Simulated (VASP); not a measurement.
# Ta2O5 (P1) in VASP: a series of runs, part 2 of 2

VASP 6.6.1. The steps go on from the part before.

**3. Single point, PBEsol**

File INCAR:

```
SYSTEM = Ta2O5
PREC = Accurate
ENCUT = 520
EDIFF = 1E-7
ISMEAR = -1
SIGMA = 0.36
LREAL = .FALSE.
LASPH = .TRUE.
NELM = 60
ALGO = Normal
ISIF = 2
LWAVE = .FALSE.
LCHARG = .FALSE.
GGA = PS
NBANDS = 65
```

File KPOINTS:

```
regular mesh
0
G
  2 2 2
  0 0 0
```

File POSCAR:

```
Ta2O5
1.0
   -4.0246030000     -4.0469270000      0.0000000000
    4.0246030000     -4.0469270000      0.0000000000
   -1.9056870000      0.0000000000      6.8403230000
Ta O
4 10
Direct
    0.2101079274      0.8366369237      0.7915415690
    0.4003796711      0.6538276323      0.1924909102
    0.6550930785      0.3275537545      0.7842758302
    0.9083251017      0.1911264081      0.2161740023
    0.9075368077      0.5774170845      0.8177099239
    0.2030849410      0.3602807930      0.2046248401
    0.4544130280      0.5674734553      0.8805870717
    0.1426126860      0.8665728021      0.1224503580
    0.2992760577      0.8231558517      0.5235425286
    0.4873522036      0.0207123105      0.8334840328
    0.5703343856      0.9192402967      0.2157792841
    0.9764879867      0.1565692689      0.9275146802
    0.6359344444      0.4121200424      0.1791143488
    0.6882490039      0.3239016971      0.4937047563
```

Potentials or basis: VASP PAW PBE potentials, release 64 (Ta_pv, O).

The run is started by

```
$ cat potpaw_PBE.64/Ta_pv/POTCAR potpaw_PBE.64/O/POTCAR > POTCAR
$ mpirun -np 1 vasp_std > vasp.out
```

OUTCAR:

```text
SYSTEM = Ta2O5
   PREC = Accurate
   ENCUT = 520
   EDIFF = 1E-7
   ISMEAR = -1
   LREAL = .FALSE.
   LASPH = .TRUE.
   NELM = 60
   ISIF = 2
   GGA = PS

 ion  position               nearest neighbor table
   1  0.210  0.837  0.792-   9 1.86  10 1.94  12 2.21   8 2.28   5 2.28   7 2.32   4 3.44   2 3.56

   2  0.400  0.654  0.192-  11 1.80  13 1.90   6 2.03   8 2.09   7 2.14   9 2.33   3 3.21   1 3.56

   3  0.655  0.328  0.784-   7 1.73  14 2.03   5 2.05  10 2.06  12 2.53  13 2.73   2 3.21
   4  0.908  0.191  0.216-   6 1.94  12 1.98  13 2.08  14 2.13   8 2.20  11 2.48   1 3.44
   5  0.908  0.577  0.818-   3 2.05   1 2.28
   6  0.203  0.360  0.205-   4 1.94   2 2.03
   7  0.454  0.567  0.881-   3 1.73   2 2.14   1 2.32
   8  0.143  0.867  0.122-   2 2.09   4 2.20   1 2.28
   9  0.299  0.823  0.524-   1 1.86   2 2.33
  10  0.487  0.021  0.833-   1 1.94   3 2.06
  11  0.570  0.919  0.216-   2 1.80   4 2.48
  12  0.976  0.157  0.928-   4 1.98   1 2.21   3 2.53
  13  0.636  0.412  0.179-   2 1.90   4 2.08   3 2.73
  14  0.688  0.324  0.494-   3 2.03   4 2.13

  LATTYP: Found a base centered monoclinic cell.
 ALAT       =     8.0492060000
 B/A-ratio  =     1.0055468825
 C/A-ratio  =     0.8821766020
 COS(beta)  =    -0.2683755789

  Lattice vectors:

 A1 = (   4.0246030000,  -4.0469270000,   0.0000000000)
 A2 = (   4.0246030000,   4.0469270000,   0.0000000000)
 A3 = (  -1.9056870000,   0.0000000000,   6.8403230000)

Analysis of symmetry for initial positions (statically):
=====================================================================
 Subroutine PRICEL returns:
 Original cell was already a primitive cell.

 Routine SETGRP: Setting up the symmetry group for a
 base centered monoclinic supercell.

 Subroutine GETGRP returns: Found  1 space group operations
[... 152 lines left out ...]
   IVDW    =     0    specifies the selected vdW correction
   LEPSILON=     F    determine dielectric tensor
   LRPA    =     F    only Hartree local field effects (RPA)
 non-spin polarized calculation
  energy-cutoff  :      520.00
  volume of cell :      222.82
 maximum number of plane-waves:      6024
   NGX = 21   NGY = 21   NGZ = 27

 number of electron     103.9999990 magnetization

 Free energy of the ion-electron system (eV)
  ---------------------------------------------------
  ext. energy  EPLUGINS =         0.00000000
  ---------------------------------------------------
  free energy    TOTEN  =      -134.60577503 eV

  energy without entropy =     -134.10116385  energy(sigma->0) =     -134.35346944

 E-fermi :   1.3688     XC(G=0):  -9.5036

 val. band max:        0.2712854065   @ k =   0.0000   0.0000   0.0000
 cond. band min:       2.4951618336   @ k =   0.0000   0.0000   0.0000
 fundamental gap:      2.2238764270
 Fermi energy:         1.3688127885

 k-point     1 :       0.0000    0.0000    0.0000
  band No.  band energies     occupation
      1     -35.4352      2.00000
      2     -35.0317      2.00000
      3     -34.9965      2.00000
      4     -34.8973      2.00000
      5     -34.8411      2.00000
      6     -34.8119      2.00000
[... 525 lines left out ...]
     63       4.8452      0.00013
     64       5.1092      0.00006
 [bands above 64 left out]

------------------------ aborting loop because EDIFF is reached ----------------------------------------

  FORCE on cell =-STRESS in cart. coord.  units (eV):
  Direction    XX          YY          ZZ          XY          YZ          ZX
  --------------------------------------------------------------------------------------
  -------------------------------------------------------------------------------------
  Total      -14.2528446    -31.0066180    -25.1636173     -0.3422041     -2.3804869      0.0127050
  in kB     -102.4842457   -222.9512744   -180.9375195     -2.4605988    -17.1167517      0.0913544
  external PRESSURE =    -168.7910132 kB  Pullay stress =       0.0000000 kB

 VOLUME and BASIS-vectors are now :
 -----------------------------------------------------------------------------
  energy-cutoff  :      520.00
  volume of cell :      222.82
      direct lattice vectors                 reciprocal lattice vectors
    -4.024603000 -4.046927000  0.000000000    -0.124235856 -0.123550536 -0.034611619
     4.024603000 -4.046927000  0.000000000     0.124235856 -0.123550536  0.034611619
    -1.905687000  0.000000000  6.840323000     0.000000000  0.000000000  0.146191927

 POSITION                                       TOTAL-FORCE (eV/Angst)
 -----------------------------------------------------------------------------------
      1.01310     -4.23610      5.41440         1.093249      0.084903      1.784287
      0.65320     -4.26630      1.31670         1.913342     -1.305481      1.836456
     -2.81280     -3.97670      5.36470        -6.029895     -2.896329     -3.660109
     -3.29840     -4.44940      1.47870         0.181814     -0.308777     -1.218185
     -2.88690     -6.00950      5.59340        -0.715244     -0.438316     -1.167048
      0.24270     -2.27990      1.39970         1.910546      3.150167      1.479189
     -1.22310     -4.13550      6.02350         5.645750      1.008994      1.688968
      2.68030     -4.08410      0.83760         1.427813      0.624130      0.343348
      1.11070     -4.54240      3.58120        -0.360291      2.125252      0.661153
     -3.46640     -2.05610      5.70130         1.343342     -0.915755     -0.743842
      0.99300     -6.02820      1.47600        -1.326969     -1.920514     -0.467912
     -5.06740     -4.58540      6.34450        -0.878210      1.813626     -1.512442
     -1.24210     -4.24140      1.22520        -1.409014     -1.006017     -1.076362
     -2.40720     -4.09610      3.37710        -2.796232     -0.015882      2.052498
 -----------------------------------------------------------------------------------
    total drift:                                0.000400     -0.000761     -0.001945

  FREE ENERGIE OF THE ION-ELECTRON SYSTEM (eV)
  ---------------------------------------------------
  free  energy   TOTEN  =      -134.6057750310 eV

  energy  without entropy=     -134.1011638468  energy(sigma->0) =     -134.35346944
```

OSZICAR:

```text
N       E                     dE             d eps       ncg     rms          rms(c)
DAV:   1     0.938323079880E+03    0.93832E+03   -0.57798E+04  1040   0.156E+03
DAV:   2    -0.895039168118E+02   -0.10278E+04   -0.99911E+03  1280   0.429E+02
DAV:   3    -0.163591148928E+03   -0.74087E+02   -0.73600E+02  1167   0.118E+02
[... 12 lines left out ...]
DAV:  16    -0.134605768003E+03   -0.30515E-04   -0.30042E-05  1287   0.205E-02    0.558E-03
DAV:  17    -0.134605773515E+03   -0.55128E-05   -0.70382E-06  1280   0.102E-02    0.444E-03
DAV:  18    -0.134605774719E+03   -0.12032E-05   -0.21212E-06  1151   0.443E-03    0.111E-03
DAV:  19    -0.134605774940E+03   -0.22098E-06   -0.90217E-07   976   0.191E-03    0.493E-04
DAV:  20    -0.134605775031E+03   -0.91373E-07   -0.67654E-07   735   0.717E-04
   1 F= -.13460578E+03 E0= -.13435347E+03  d E =-.504611E+00
```

stdout:

```text
POSCAR found type information on POSCAR TaO
 POSCAR found :  2 types and      14 ions
 scaLAPACK will be used
 -----------------------------------------------------------------------------
|                                                                             |
|                                                                             |
|     You enforced a specific xc type in the INCAR file but a different       |
|     I HOPE YOU KNOW WHAT YOU ARE DOING!                                     |
|                                                                             |
 -----------------------------------------------------------------------------

 LDA part: xc-table for (Slater+PW92), standard interpolation
 POSCAR, INCAR and KPOINTS ok, starting setup
 FFT: planning ... GRIDC
 FFT: planning ... GRID_SOFT
 FFT: planning ... GRID
 WAVECAR not read
 entering main loop
```

Wall time 3.8 min (1 thread of Intel Xeon Platinum 8375C at 2.90GHz (Ice Lake), shared host); peak memory 0.33 GiB.

What came out:

```
Free energy            : -134.6058 eV
Pressure               : -16.9 GPa
Largest force          : 7.625 eV/Å
Band gap on the k mesh : 2.22 eV, direct
```

Forces in eV/Å, atoms in the order of the input:
```
Ta   1.093  0.085  1.784
Ta   1.913 -1.305  1.836
Ta  -6.030 -2.896 -3.660
Ta   0.182 -0.309 -1.218
O   -0.715 -0.438 -1.167
O    1.911  3.150  1.479
O    5.646  1.009  1.689
O    1.428  0.624  0.343
O   -0.360  2.125  0.661
O    1.343 -0.916 -0.744
O   -1.327 -1.921 -0.468
O   -0.878  1.814 -1.512
O   -1.409 -1.006 -1.076
O   -2.796 -0.016  2.052
```

Stress tensor (GPa, compression positive):
```
-10.25  -0.25   0.01
 -0.25 -22.30  -1.71
  0.01  -1.71 -18.09
```

Levels at points of the mesh, in eV from the valence-band top:
| k point | band 48 | band 49 | band 50 | band 51 | band 52 | band 53 | band 54 | band 55 | band 56 | band 57 |
| --- | --- | --- | --- | --- | --- | --- | --- | --- | --- | --- |
| (0.00, 0.00, 0.00) | -0.94 | -0.82 | -0.49 | -0.28 | 0.00 | 2.22 | 2.37 | 2.86 | 2.90 | 3.17 |
| (0.50, 0.00, 0.00) | -0.95 | -0.70 | -0.54 | -0.42 | -0.27 | 2.37 | 2.68 | 2.88 | 2.94 | 3.21 |
| (0.00, 0.50, 0.00) | -0.85 | -0.72 | -0.50 | -0.46 | -0.24 | 2.39 | 2.45 | 2.96 | 3.03 | 3.11 |
| (0.50, 0.50, 0.00) | -1.01 | -0.96 | -0.85 | -0.67 | -0.31 | 2.43 | 2.62 | 2.87 | 3.21 | 3.32 |
| (0.00, 0.00, 0.50) | -0.86 | -0.75 | -0.52 | -0.28 | -0.09 | 2.28 | 2.47 | 2.62 | 2.66 | 3.21 |
| (0.50, 0.00, 0.50) | -0.87 | -0.62 | -0.53 | -0.38 | -0.20 | 2.48 | 2.67 | 2.91 | 3.16 | 3.31 |
| (0.00, 0.50, 0.50) | -0.81 | -0.58 | -0.51 | -0.44 | -0.23 | 2.49 | 2.58 | 2.94 | 3.04 | 3.13 |
| (0.50, 0.50, 0.50) | -1.17 | -1.01 | -0.76 | -0.63 | -0.27 | 2.33 | 2.63 | 2.88 | 3.22 | 3.35 |

Caveat: the k points lie up to 0.56 Å⁻¹ apart; the PAW data sets were made with another functional, which shifts forces and pressure a little; spin-orbit coupling is left out, which moves the levels of the heavy elements.

**4. Single point, PBEsol**

File INCAR:

```
PREC     = Accurate       # precision mode
ENCUT    = 520            # plane-wave cutoff, eV
EDIFF    = 1E-7           # SCF threshold, eV
ISMEAR   = -1             # smearing method
SIGMA    = 0.36           # smearing width, eV
LREAL    = F              # projectors in reciprocal space
LASPH    = T              # aspherical terms in the spheres
NELM     = 100            # most SCF steps
ALGO     = Normal         # electronic algorithm
ISIF     = 2              # what is computed and relaxed
LWAVE    = F              # write WAVECAR
LCHARG   = T              # write CHGCAR
GGA      = PS             # functional
LELF     = T              # ELF
LVHAR    = T            
NBANDS   = 65             # bands
```

File KPOINTS:

```
regular mesh
0
Gamma
  2 2 2
```

File POSCAR:

```
Ta2O5
1.0
   -4.0246030000     -4.0469270000      0.0000000000
    4.0246030000     -4.0469270000      0.0000000000
   -1.9056870000      0.0000000000      6.8403230000
Ta O
4 10
Direct
    0.1758675882      0.7959315078      0.7910591357
    0.3895791603      0.7202011743      0.2471666908
    0.7206382442      0.3108357606      0.7835010130
    0.8969691391      0.1990723758      0.1892454494
    0.9199968986      0.5412352907      0.7923310054
    0.0928802217      0.4642585653      0.1846842613
    0.4350603244      0.6016769333      0.8861716033
    0.2168642401      0.9225929332      0.1439259520
    0.2978975433      0.6826489306      0.5140254342
    0.3409435730      0.0522683628      0.7617184159
    0.6351330286      0.9323279115      0.1949907921
    0.9154715738      0.0497793437      0.8583951372
    0.5638191785      0.3627851314      0.0885338309
    0.8437935068      0.2268460180      0.4740711806
```

The run is started by

```
$ cat potpaw_PBE.64/Ta_pv/POTCAR potpaw_PBE.64/O/POTCAR > POTCAR
$ mpirun -np 1 vasp_std > vasp.out
```

It took 4.2 min on 1 thread of Intel Xeon Platinum 8375C at 2.90GHz (Ice Lake), shared host; peak memory 0.33 GiB.

It converged, with:

* Free energy: -135.0599 eV
* Pressure: -15.6 GPa
* Largest force: 4.658 eV/Å
* Band gap on the k mesh: 1.78 eV, indirect (least direct gap 1.90 eV)

Forces on the atoms (eV/Å):
```
Ta  -3.744 -2.286  0.354
Ta  -1.316  1.024 -4.349
Ta   1.569  3.251  0.875
Ta  -0.230 -0.422  1.503
O   -0.088 -1.774  0.188
O   -0.293  2.157  0.198
O    0.403  0.583 -1.692
O    4.256  1.483  0.261
O    0.487  0.157 -0.649
O   -0.734 -2.995  0.009
O   -1.511  0.157  1.233
O    2.277  0.492  1.134
O   -2.029 -2.497  0.905
O    0.951  0.667  0.029
```

Stress tensor (GPa, compression positive):
```
-17.16   0.11   0.72
  0.11 -10.15  -0.50
  0.72  -0.50 -19.60
```

Levels at points of the mesh, in eV from the valence-band top:
| k point | band 49 | band 50 | band 51 | band 52 | band 53 | band 54 | band 55 | band 56 |
| --- | --- | --- | --- | --- | --- | --- | --- | --- |
| (0.00, 0.00, 0.00) | -0.71 | -0.67 | -0.30 | -0.05 | 1.91 | 2.51 | 2.62 | 2.85 |
| (0.50, 0.00, 0.00) | -0.91 | -0.68 | -0.43 | -0.12 | 1.78 | 2.92 | 2.99 | 3.30 |
| (0.00, 0.50, 0.00) | -0.69 | -0.57 | -0.49 | -0.17 | 1.87 | 2.84 | 3.14 | 3.23 |
| (0.50, 0.50, 0.00) | -1.04 | -0.75 | -0.58 | -0.29 | 1.92 | 2.62 | 2.99 | 3.39 |
| (0.00, 0.00, 0.50) | -0.80 | -0.71 | -0.35 | 0.00 | 2.27 | 2.40 | 2.64 | 2.76 |
| (0.50, 0.00, 0.50) | -0.82 | -0.74 | -0.45 | -0.15 | 2.39 | 2.46 | 2.89 | 3.27 |
| (0.00, 0.50, 0.50) | -0.76 | -0.54 | -0.50 | -0.18 | 2.36 | 2.72 | 2.87 | 2.99 |
| (0.50, 0.50, 0.50) | -0.89 | -0.81 | -0.68 | -0.33 | 2.25 | 2.43 | 3.08 | 3.19 |

Caveat: the k points lie up to 0.56 Å⁻¹ apart; the PAW data sets were made with another functional, which shifts forces and pressure a little; spin-orbit coupling is left out, which moves the levels of the heavy elements.
